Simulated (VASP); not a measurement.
# BaOsO3 (Pm-3m) in VASP: a series of runs, part 2 of 2

VASP 6.6.1.

## 3. Single point, BLYP+D3(BJ)

This run uses another cell than the first one, of 13.22 Å³/atom.

The input, INCAR:

```
SYSTEM = BaOsO3
AGGAC = 1.0
AGGAX = 1.0
ALDAC = 0.0
ALDAX = 1.0
ALGO = Normal
EDIFF = 1E-6
ENCUT = 600
GGA = B5
GGA_COMPAT = .FALSE.
ISIF = 2
ISMEAR = 0
IVDW = 12
LASPH = .TRUE.
LCHARG = .FALSE.
LREAL = .FALSE.
LWAVE = .FALSE.
NBANDS = 26
NELM = 120
PREC = Accurate
SIGMA = 0.1
VDW_A1 = 0.4298
VDW_A2 = 4.2359
VDW_S6 = 1.0
VDW_S8 = 2.6996
```

The input, KPOINTS:

```
k-points
0
G
  6 6 6
  0 0 0
```

The input, POSCAR:

```
BaOsO3
1.0
    4.0433819298      0.0000000000      0.0000000000
    0.0000000000      4.0433819298      0.0000000000
    0.0000000000      0.0000000000      4.0433819298
Ba Os O
1 1 3
Direct
    0.0000000000      0.0000000000      0.0000000000
    0.5000000000      0.5000000000      0.5000000000
    0.0000000000      0.5000000000      0.5000000000
    0.5000000000      0.0000000000      0.5000000000
    0.5000000000      0.5000000000      0.0000000000
```

Potentials or basis: VASP PAW PBE potentials, release 64 (Ba_sv, Os, O).

Run with:

```sh
$ cat potpaw_PBE.64/Ba_sv/POTCAR potpaw_PBE.64/Os/POTCAR potpaw_PBE.64/O/POTCAR > POTCAR
$ mpirun -np 1 vasp_std > vasp.out
```

Run time: 34 s. Hardware: 1 thread of Intel Xeon (Emerald Rapids), shared host; peak memory 0.21 GiB.

The run converged. Its results:

- Free energy: -36.5873 eV
- Pressure: 3.4 GPa
- Band gap on the k mesh: zero (bands 18 and 19 overlap by 3.72 eV)
- Dispersion energy per atom: -0.573 eV

Levels at points of the mesh, in eV from the Fermi level:
| k point | band 14 | band 15 | band 16 | band 17 | band 18 | band 19 | band 20 | band 21 | band 22 | band 23 |
| --- | --- | --- | --- | --- | --- | --- | --- | --- | --- | --- |
| (0.00, 0.00, 0.00) | -3.00 | -3.00 | -3.00 | -2.80 | -2.80 | -2.80 | 0.34 | 0.34 | 2.79 | 2.79 |
| (0.50, 0.00, 0.00) | -4.41 | -3.59 | -3.59 | -2.68 | -0.03 | -0.03 | 0.35 | 2.73 | 4.64 | 5.14 |
| (0.50, 0.50, 0.00) | -3.53 | -3.53 | -2.74 | -0.06 | -0.06 | 0.55 | 1.35 | 5.29 | 5.73 | 6.07 |
| (0.50, 0.50, 0.50) | -2.66 | -2.66 | -2.66 | 0.92 | 0.92 | 0.92 | 4.19 | 4.19 | 4.19 | 6.07 |

Caveat: the cell stands under pressure; the PAW data sets were made with another functional, which shifts forces and pressure a little; spin-orbit coupling is left out, which moves the levels of the heavy elements.

## 4. Relaxation of cell and atoms, LDA

This run uses another cell than the first one, of 13.43 Å³/atom.

The input, INCAR:

```
SYSTEM = BaOsO3
  PREC = Accurate
  ENCUT = 600
  EDIFF = 1E-7
  ISMEAR = 0
  SIGMA = 0.1
  LREAL = .False.
  LASPH = .True.
  NELM = 120
  ALGO = Normal
  ISIF = 3
  LWAVE = .False.
  LCHARG = .False.
  GGA = CA
  IBRION = 2
  NSW = 80
  EDIFFG = -0.01
  GGA_COMPAT = .False.
  NELMIN = 4
```

The input, KPOINTS:

```
regular mesh
0
Gamma
  6 6 6
  0 0 0
```

POSCAR: that of step 3 with these lines changed.

```diff
@@ -2,5 +2,5 @@
 1.0
-    4.0433819298      0.0000000000      0.0000000000
-    0.0000000000      4.0433819298      0.0000000000
-    0.0000000000      0.0000000000      4.0433819298
+    4.0642300000      0.0000000000      0.0000000000
+    0.0000000000      4.0642300000      0.0000000000
+    0.0000000000      0.0000000000      4.0642300000
 Ba Os O
```

Potentials or basis: VASP PAW LDA potentials, release 64 (Ba_sv, Os, O).

Run with:

```sh
$ cat potpaw_LDA.64/Ba_sv/POTCAR potpaw_LDA.64/Os/POTCAR potpaw_LDA.64/O/POTCAR > POTCAR
$ mpirun -np 1 vasp_std > vasp.out
```

OUTCAR:

```text
SYSTEM = BaOsO3
   PREC = Accurate
   ENCUT = 600
   EDIFF = 1E-7
   ISMEAR = 0
   LREAL = .False.
   LASPH = .True.
   NELM = 120
   ISIF = 3
   GGA = CA
   IBRION = 2
   NSW = 80
   EDIFFG = -0.01
   NELMIN = 4

 ion  position               nearest neighbor table
   1  0.000  0.000  0.000-   3 2.87   4 2.87   5 2.87   3 2.87   4 2.87   3 2.87   5 2.87   3 2.87
                             4 2.87   5 2.87   4 2.87   5 2.87   2 3.52   2 3.52   2 3.52   2 3.52
   2  0.500  0.500  0.500-   3 2.03   4 2.03   5 2.03   5 2.03   4 2.03   3 2.03   1 3.52   1 3.52
                             1 3.52   1 3.52   1 3.52   1 3.52   1 3.52   1 3.52
   3  0.000  0.500  0.500-   2 2.03   2 2.03   1 2.87   1 2.87   1 2.87   1 2.87
   4  0.500  0.000  0.500-   2 2.03   2 2.03   1 2.87   1 2.87   1 2.87   1 2.87
   5  0.500  0.500  0.000-   2 2.03   2 2.03   1 2.87   1 2.87   1 2.87   1 2.87

  LATTYP: Found a simple cubic cell.
[... 191 lines left out ...]
  -------------------------------------------------------------------------------------
  Total       -5.2305041     -5.2305041     -5.2305041     -0.0000000     -0.0000000      0.0000000
  in kB     -124.8300949   -124.8300949   -124.8300949     -0.0000000     -0.0000000      0.0000000
  external PRESSURE =    -124.8300949 kB  Pullay stress =       0.0000000 kB
[... 104 lines left out ...]
--------------------------------------- Ionic step        4  -------------------------------------------

 number of electron      35.9999992 magnetization

 Free energy of the ion-electron system (eV)
  ---------------------------------------------------
  ext. energy  EPLUGINS =         0.00000000
  ---------------------------------------------------
  free energy    TOTEN  =       -40.92422340 eV

  energy without entropy =      -40.90038670  energy(sigma->0) =      -40.91230505

 E-fermi :   5.9508     XC(G=0): -12.1323

 val. band max:        5.9355353074   @ k =   0.5000   0.0000   0.0000
 cond. band min:       5.9631275325   @ k =   0.5000   0.1667   0.0000
 fundamental gap:      0.0275922251
 Fermi energy:         5.9507606178

 k-point     1 :       0.0000    0.0000    0.0000
  band No.  band energies     occupation
      1     -21.2079      2.00000
      2     -14.0855      2.00000
      3     -13.3626      2.00000
      4     -13.3626      2.00000
      5      -6.4493      2.00000
      6      -6.4493      2.00000
[... 521 lines left out ...]
  FREE ENERGIE OF THE ION-ELECTRON SYSTEM (eV)
  ---------------------------------------------------
  free  energy   TOTEN  =       -40.9242234038 eV

  energy  without entropy=      -40.9003867021  energy(sigma->0) =      -40.91230505

 reached required accuracy - stopping structural energy minimisation
```

It took 62 s on 1 thread of Intel Xeon (Emerald Rapids), shared host; peak memory 0.19 GiB.

Results:

```
Free energy                           : -40.9242 eV
Relaxed volume                        : 12.57 Å³/atom
Relaxed cell                          : a = 3.976 Å, b = 3.976 Å, c = 3.976 Å, α = 90.00°, β = 90.00°, γ = 90.00°
Space group after relaxing (to 0.1 Å) : Pm-3m (No. 221)
Energy gained by relaxing             : 35.7 meV/atom
Ionic steps                           : 4
Pressure after relaxing               : 0.0 GPa
Band gap on the k mesh                : zero (bands 18 and 19 overlap by 4.14 eV)
```

Step by step:
```
step  energy change (eV)  largest force (eV/Å)  pressure (GPa)  volume (Å³)
   1              0.0000                0.0000          -12.48        67.13
   2              0.2000                0.0000           24.56        57.47
   3             -0.1783                0.0000           -0.33        62.94
   4             -0.1784                0.0000           -0.04        62.86
```

Final structure:
```cif
data_structure
_symmetry_space_group_name_H-M 'P 1'
_symmetry_Int_Tables_number 1
_cell_length_a 3.9761
_cell_length_b 3.9761
_cell_length_c 3.9761
_cell_angle_alpha 90.000
_cell_angle_beta 90.000
_cell_angle_gamma 90.000
_cell_volume 62.86
loop_
_atom_site_label
_atom_site_type_symbol
_atom_site_fract_x
_atom_site_fract_y
_atom_site_fract_z
_atom_site_occupancy
Ba1 Ba 0.00000 0.00000 0.00000 1
Os1 Os 0.50000 0.50000 0.50000 1
O1 O 0.00000 0.50000 0.50000 1
O2 O 0.50000 0.00000 0.50000 1
O3 O 0.50000 0.50000 0.00000 1
```

Caveat: spin-orbit coupling is left out, which moves the levels of the heavy elements.

## 5. Overview

```csv
task,level,potentials or basis,cell,gap on the mesh (eV),pressure (GPa)
single point,PBEsol+D3(BJ),"VASP PAW PBE potentials, release 64 (Ba_sv, Os, O)","a = 3.963 Å, 5 atoms",none,3.9
single point,BLYP+D3(BJ),"VASP PAW PBE potentials, release 64 (Ba_sv, Os, O)","a = 4.043 Å, 5 atoms",none,3.4
relaxation of cell and atoms,LDA,"VASP PAW LDA potentials, release 64 (Ba_sv, Os, O)","relaxed from a = 4.064 Å, 5 atoms",none,0.0
```

Alike in all rows: no spin polarisation; k mesh 6 × 6 × 6; cutoff (eV) 600; smearing gaussian 0.1 eV.

Caveats: spin-orbit coupling is left out, which moves the levels of the heavy elements; the cell stands under pressure (at least some runs); the PAW data sets were made with another functional, which shifts forces and pressure a little (at least some runs).

Total energies depend on the potentials used, so only differences within one code and one set of settings carry meaning.

The gap in the log of VASP goes by the Fermi energy; the results here count the filled bands.